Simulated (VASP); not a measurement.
MgAl2C2, 5 atoms in the cell. Symmetry: P-3m1, No. 164, trigonal system. Conventional cell: a = 3.377 Å, b = 3.377 Å, c = 5.817 Å, α = 90.00°, β = 90.00°, γ = 120.00°. Around Al (site symmetry 3m) lie 4 C at 2.06 to 2.08 Å. Mg (site symmetry -3m) has 6 C at 2.49 Å as nearest neighbours. Around C (site symmetry 3m) lie 4 Al at 2.06 to 2.08 Å. 

* Program: VASP 6.6.1
* Task: band structure
* Functional: PBE0
* Potentials or basis: VASP PAW PBE potentials, release 64 (Al, Mg, C)
* Cutoff: 520 eV
* k mesh: 6 × 6 × 4
* Occupations: gaussian, width 0.02 eV
* Spin: no spin polarisation
* Grid for exact exchange (PRECFOCK): Fast
* Exchange at q = 0: truncated
* Further INCAR settings: ALGO = Normal; EDIFF = 1e-07; NBANDS = 16

Potentials or basis: VASP PAW PBE potentials, release 64 (Al, Mg, C).

Launch:

```console
$ cat potpaw_PBE.64/Al/POTCAR potpaw_PBE.64/Mg/POTCAR potpaw_PBE.64/C/POTCAR > POTCAR
$ cp INCAR.step1 INCAR
$ mpirun -np 1 vasp_std > vasp.out
$ cp INCAR.step2 INCAR
$ mpirun -np 1 vasp_std > vasp.out
```

Hardware: 1 thread of Intel(R) Xeon(R) Platinum 8488C (Sapphire Rapids), on a shared host.

Problem. How long does it take, and how much memory?

Solution. Wall time 42 min on 1 thread of Intel(R) Xeon(R) Platinum 8488C (Sapphire Rapids), on a shared host, peak memory 0.29 GiB. Counts: scf iterations 48, k points 24.
